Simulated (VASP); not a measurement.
# Ba3Na (Pm-3m) in VASP: single point with PBEsol

Aim: the single point of Ba3Na with PBEsol.

All numbers are computed with VASP 6.6.1; they aren't measurements. Logs are shortened: lines on timing, memory, paths and dates and some standing lists are left out, and cuts for length are marked.

### Step 1. The cell of the first run

The structure is cubic, space group Pm-3m (No. 221). The conventional cell has a = 6.121 Å, b = 6.121 Å, c = 6.121 Å, α = 90.00°, β = 90.00°, γ = 90.00°. Na (site symmetry m-3m) has 12 Ba at 4.33 Å within 5.7 Å. Within 5.7 Å of Ba (site symmetry 4/mmm) lie 4 Na at 4.33 Å and 8 Ba at 4.33 Å.

### Step 2. Single point, PBEsol (strained)

INCAR reads:

```
SYSTEM = Ba3Na
  PREC = Accurate
  ENCUT = 520
  EDIFF = 1E-6
  ISMEAR = 0
  SIGMA = 0.1
  LREAL = .FALSE.
  LASPH = .TRUE.
  NELM = 100
  ALGO = Fast
  ISIF = 2
  LWAVE = .FALSE.
  LCHARG = .FALSE.
  GGA = PS
  NBANDS = 26
```

KPOINTS reads:

```
Automatic mesh
0
G
  8 8 8
  0 0 0
```

POSCAR reads:

```
Ba3Na
1.0
    6.1211484230      0.0000000000      0.0000000000
    0.0000000000      6.1211484230      0.0000000000
    0.0000000000      0.0000000000      6.1211484230
Na Ba
1 3
Direct
    0.0000000000      0.0000000000      0.0000000000
    0.0000000000      0.5000000000      0.5000000000
    0.5000000000      0.0000000000      0.5000000000
    0.5000000000      0.5000000000      0.0000000000
```

Potentials or basis: VASP PAW PBE potentials, release 64 (Na_pv, Ba_sv).

Command:

```console
> cat potpaw_PBE.64/Na_pv/POTCAR potpaw_PBE.64/Ba_sv/POTCAR > POTCAR
> mpirun -np 1 vasp_std > vasp.out
```

OUTCAR:

```text
SYSTEM = Ba3Na
   PREC = Accurate
   ENCUT = 520
   EDIFF = 1E-6
   ISMEAR = 0
   LREAL = .FALSE.
   LASPH = .TRUE.
   NELM = 100
   ISIF = 2
   GGA = PS

 ion  position               nearest neighbor table
   1  0.000  0.000  0.000-
   2  0.000  0.500  0.500-   3 4.33   4 4.33   4 4.33   3 4.33   3 4.33   4 4.33   4 4.33   3 4.33

   3  0.500  0.000  0.500-   2 4.33   4 4.33   4 4.33   2 4.33   4 4.33   4 4.33   2 4.33   2 4.33

   4  0.500  0.500  0.000-   2 4.33   3 4.33   2 4.33   3 4.33   3 4.33   3 4.33   2 4.33   2 4.33

  LATTYP: Found a simple cubic cell.
 ALAT       =     6.1211484230

  Lattice vectors:

 A1 = (   6.1211484230,   0.0000000000,   0.0000000000)
 A2 = (   0.0000000000,   6.1211484230,   0.0000000000)
 A3 = (   0.0000000000,   0.0000000000,   6.1211484230)

Analysis of symmetry for initial positions (statically):
=====================================================================
 Subroutine PRICEL returns:
 Original cell was already a primitive cell.

 Routine SETGRP: Setting up the symmetry group for a
 simple cubic supercell.

 Subroutine GETGRP returns: Found 48 space group operations
 (whereof 48 operations were pure point group operations)
 out of a pool of 48 trial point group operations.

The static configuration has the point symmetry O_h .

Analysis of symmetry for dynamics (positions and initial velocities):
=====================================================================
 Subroutine PRICEL returns:
 Original cell was already a primitive cell.

 Routine SETGRP: Setting up the symmetry group for a
 simple cubic supercell.

 Subroutine GETGRP returns: Found 48 space group operations
 (whereof 48 operations were pure point group operations)
 out of a pool of 48 trial point group operations.

The dynamic configuration has the point symmetry O_h .

 Subroutine INISYM returns: Found 48 space group operations
 (whereof 48 operations are pure point group operations),
 and found     1 'primitive' translations

----------------------------------------------------------------------------------------

                                     Primitive cell
[... 84 lines left out ...]
   NGXF,Y,Z  is equivalent  to a cutoff of  26.07, 26.07, 26.07 a.u.
 SYSTEM =  Ba3Na
   PREC   = accura    normal or accurate (medium, high low for compatibility)
   ISTART =      0    job   : 0-new  1-cont  2-samecut
   ICHARG =      2    charge: 1-file 2-atom 10-const
   ISPIN  =      1    spin polarized calculation?
   LNONCOLLINEAR =      F non collinear calculations
   LSORBIT =      F    spin-orbit coupling
   LASPH  =      T    aspherical Exc in radial PAW
   ENCUT  =  520.0 eV  38.22 Ry    6.18 a.u.  11.38 11.38 11.38*2*pi/ulx,y,z
   NELM   =    100;   NELMIN=  2; NELMDL= -5     # of ELM steps
   EDIFF  = 0.1E-05   stopping-criterion for ELM
   LREAL  =      F    real-space projection
   EDIFFG = 0.1E-04   stopping-criterion for IOM
   NSW    =      0    number of steps for IOM
   IBRION =     -1    ionic relax: 0-MD 1-quasi-New 2-CG
   NFREE  =      0    steps in history (QN), initial steepest desc. (CG)
   ISIF   =      2    stress and relaxation
   ISYM   =      2    0-nonsym 1-usesym 2-fastsym
   POTIM  = 0.5000    time-step for ionic-motion
   TEBEG  =    0.0;   TEEND  =   0.0 temperature during run
   PSTRESS=    0.0 pullay stress
   NELECT =      37.0000    total number of electrons
   NUPDOWN=      -1.0000    fix difference up-down
   EMIN   =  10.00;   EMAX   =-10.00  energy-range for DOS
   EFERMI =   0.00;   METHOD = LEGACY
   ISMEAR =     0;   SIGMA  =   0.10  broadening in eV -4-tet -1-fermi 0-gaus
   EFERMI_NEDOS =   21; number of points for ismear=-14 and -15
   IALGO  =     68    algorithm
   IMIX   =      4    mixing-type and parameters
     AMIX     =   0.40;   BMIX     =  1.00
     AMIX_MAG =   1.60;   BMIX_MAG =  1.00
  volume/ion in A,a.u.               =      57.34       386.93
  Fermi-wavevector in a.u.,A,eV,Ry     =   0.891201  1.684126 10.806289  0.794240
  Thomas-Fermi vector in A             =   2.012991
   LORBIT       =      0    0 simple, 1 ext, 2 COOP (PROOUT), +10 PAW based schemes
   GGA     = PS    functional components
   LHFCALC =     F    Hartree Fock is set to
   AEXX    =    0.0000 exact exchange contribution
   IVDW    =     0    specifies the selected vdW correction
   LEPSILON=     F    determine dielectric tensor
   LRPA    =     F    only Hartree local field effects (RPA)
 non-spin polarized calculation
 RMM-DIIS sequential band-by-band and
 Gauss-broadening in eV      SIGMA  =   0.10
  energy-cutoff  :      520.00
  volume of cell :      229.35
 maximum number of plane-waves:      6216
 NGX is ok and might be reduce to    48
   NGX = 23   NGY = 23   NGZ = 23

 number of electron      36.9999995 magnetization

 Free energy of the ion-electron system (eV)
  ---------------------------------------------------
  ext. energy  EPLUGINS =         0.00000000
  ---------------------------------------------------
  free energy    TOTEN  =        -7.60376818 eV

  energy without entropy =       -7.57229228  energy(sigma->0) =       -7.58803023

 E-fermi :   1.3523     XC(G=0):  -7.2897

 val. band max:        1.3462297656   @ k =   0.3750   0.3750   0.1250
 cond. band min:       1.3635801884   @ k =   0.2500   0.2500   0.1250
 fundamental gap:      0.0173504228
 Fermi energy:         1.3522739729

 k-point     1 :       0.0000    0.0000    0.0000
  band No.  band energies     occupation
      1     -27.7007      2.00000
      2     -27.6413      2.00000
      3     -27.6413      2.00000
      4     -22.9967      2.00000
      5     -22.9967      2.00000
      6     -22.9967      2.00000
[... 685 lines left out ...]
     25       2.7252      0.00000
     26       3.4994      0.00000

 [... further k-points ...]
[... 5 lines left out ...]
  --------------------------------------------------------------------------------------
  -------------------------------------------------------------------------------------
  Total       -0.4083406     -0.4083406     -0.4083406     -0.0000000      0.0000000     -0.0000000
  in kB       -2.8525573     -2.8525573     -2.8525573     -0.0000000      0.0000000     -0.0000000
  external PRESSURE =      -2.8525573 kB  Pullay stress =       0.0000000 kB

 VOLUME and BASIS-vectors are now :
 -----------------------------------------------------------------------------
  energy-cutoff  :      520.00
  volume of cell :      229.35
      direct lattice vectors                 reciprocal lattice vectors
     6.121148423  0.000000000  0.000000000     0.163368037  0.000000000  0.000000000
     0.000000000  6.121148423  0.000000000     0.000000000  0.163368037  0.000000000
     0.000000000  0.000000000  6.121148423     0.000000000  0.000000000  0.163368037

 POSITION                                       TOTAL-FORCE (eV/Angst)
 -----------------------------------------------------------------------------------
      0.00000      0.00000      0.00000         0.000000      0.000000      0.000000
      0.00000      3.06057      3.06057         0.000000      0.000000      0.000000
      3.06057      0.00000      3.06057         0.000000      0.000000      0.000000
      3.06057      3.06057      0.00000         0.000000      0.000000      0.000000
 -----------------------------------------------------------------------------------
    total drift:                                0.000000     -0.000000     -0.000000

  FREE ENERGIE OF THE ION-ELECTRON SYSTEM (eV)
  ---------------------------------------------------
  free  energy   TOTEN  =        -7.6037681832 eV

  energy  without entropy=       -7.5722922786  energy(sigma->0) =       -7.58803023
```

stdout:

```text
POSCAR found type information on POSCAR NaBa
 POSCAR found :  2 types and       4 ions
 scaLAPACK will be used
 -----------------------------------------------------------------------------
|                                                                             |
|                                                                             |
|     You enforced a specific xc type in the INCAR file but a different       |
|     I HOPE YOU KNOW WHAT YOU ARE DOING!                                     |
|                                                                             |
 -----------------------------------------------------------------------------

 LDA part: xc-table for (Slater+PW92), standard interpolation
 POSCAR, INCAR and KPOINTS ok, starting setup
 FFT: planning ... GRIDC
 FFT: planning ... GRID_SOFT
 FFT: planning ... GRID
 WAVECAR not read
 entering main loop
WARNING in EDDRMM: call to ZHEGV failed, returncode =   8  4     19
WARNING in EDDRMM: call to ZHEGV failed, returncode =   6  3     21
WARNING in EDDRMM: call to ZHEGV failed, returncode =   6  3     19
WARNING in EDDRMM: call to ZHEGV failed, returncode =   8  4     19
WARNING in EDDRMM: call to ZHEGV failed, returncode =   6  3     18
```

It took 2.4 min on 1 thread of Intel Xeon 6975P-C (Granite Rapids), shared host; peak memory 0.42 GiB.

What came out:

| Quantity | Value |
| --- | --- |
| Free energy | -7.6038 eV |
| Pressure | -0.3 GPa |
| Band gap on the k mesh | zero (an odd number of electrons rules out a gap without spin polarisation) |

Caveat: the cell differs from its parent crystal (strained); the PAW data sets were made with another functional, which shifts forces and pressure a little; spin-orbit coupling is left out, which moves the levels of the heavy elements.
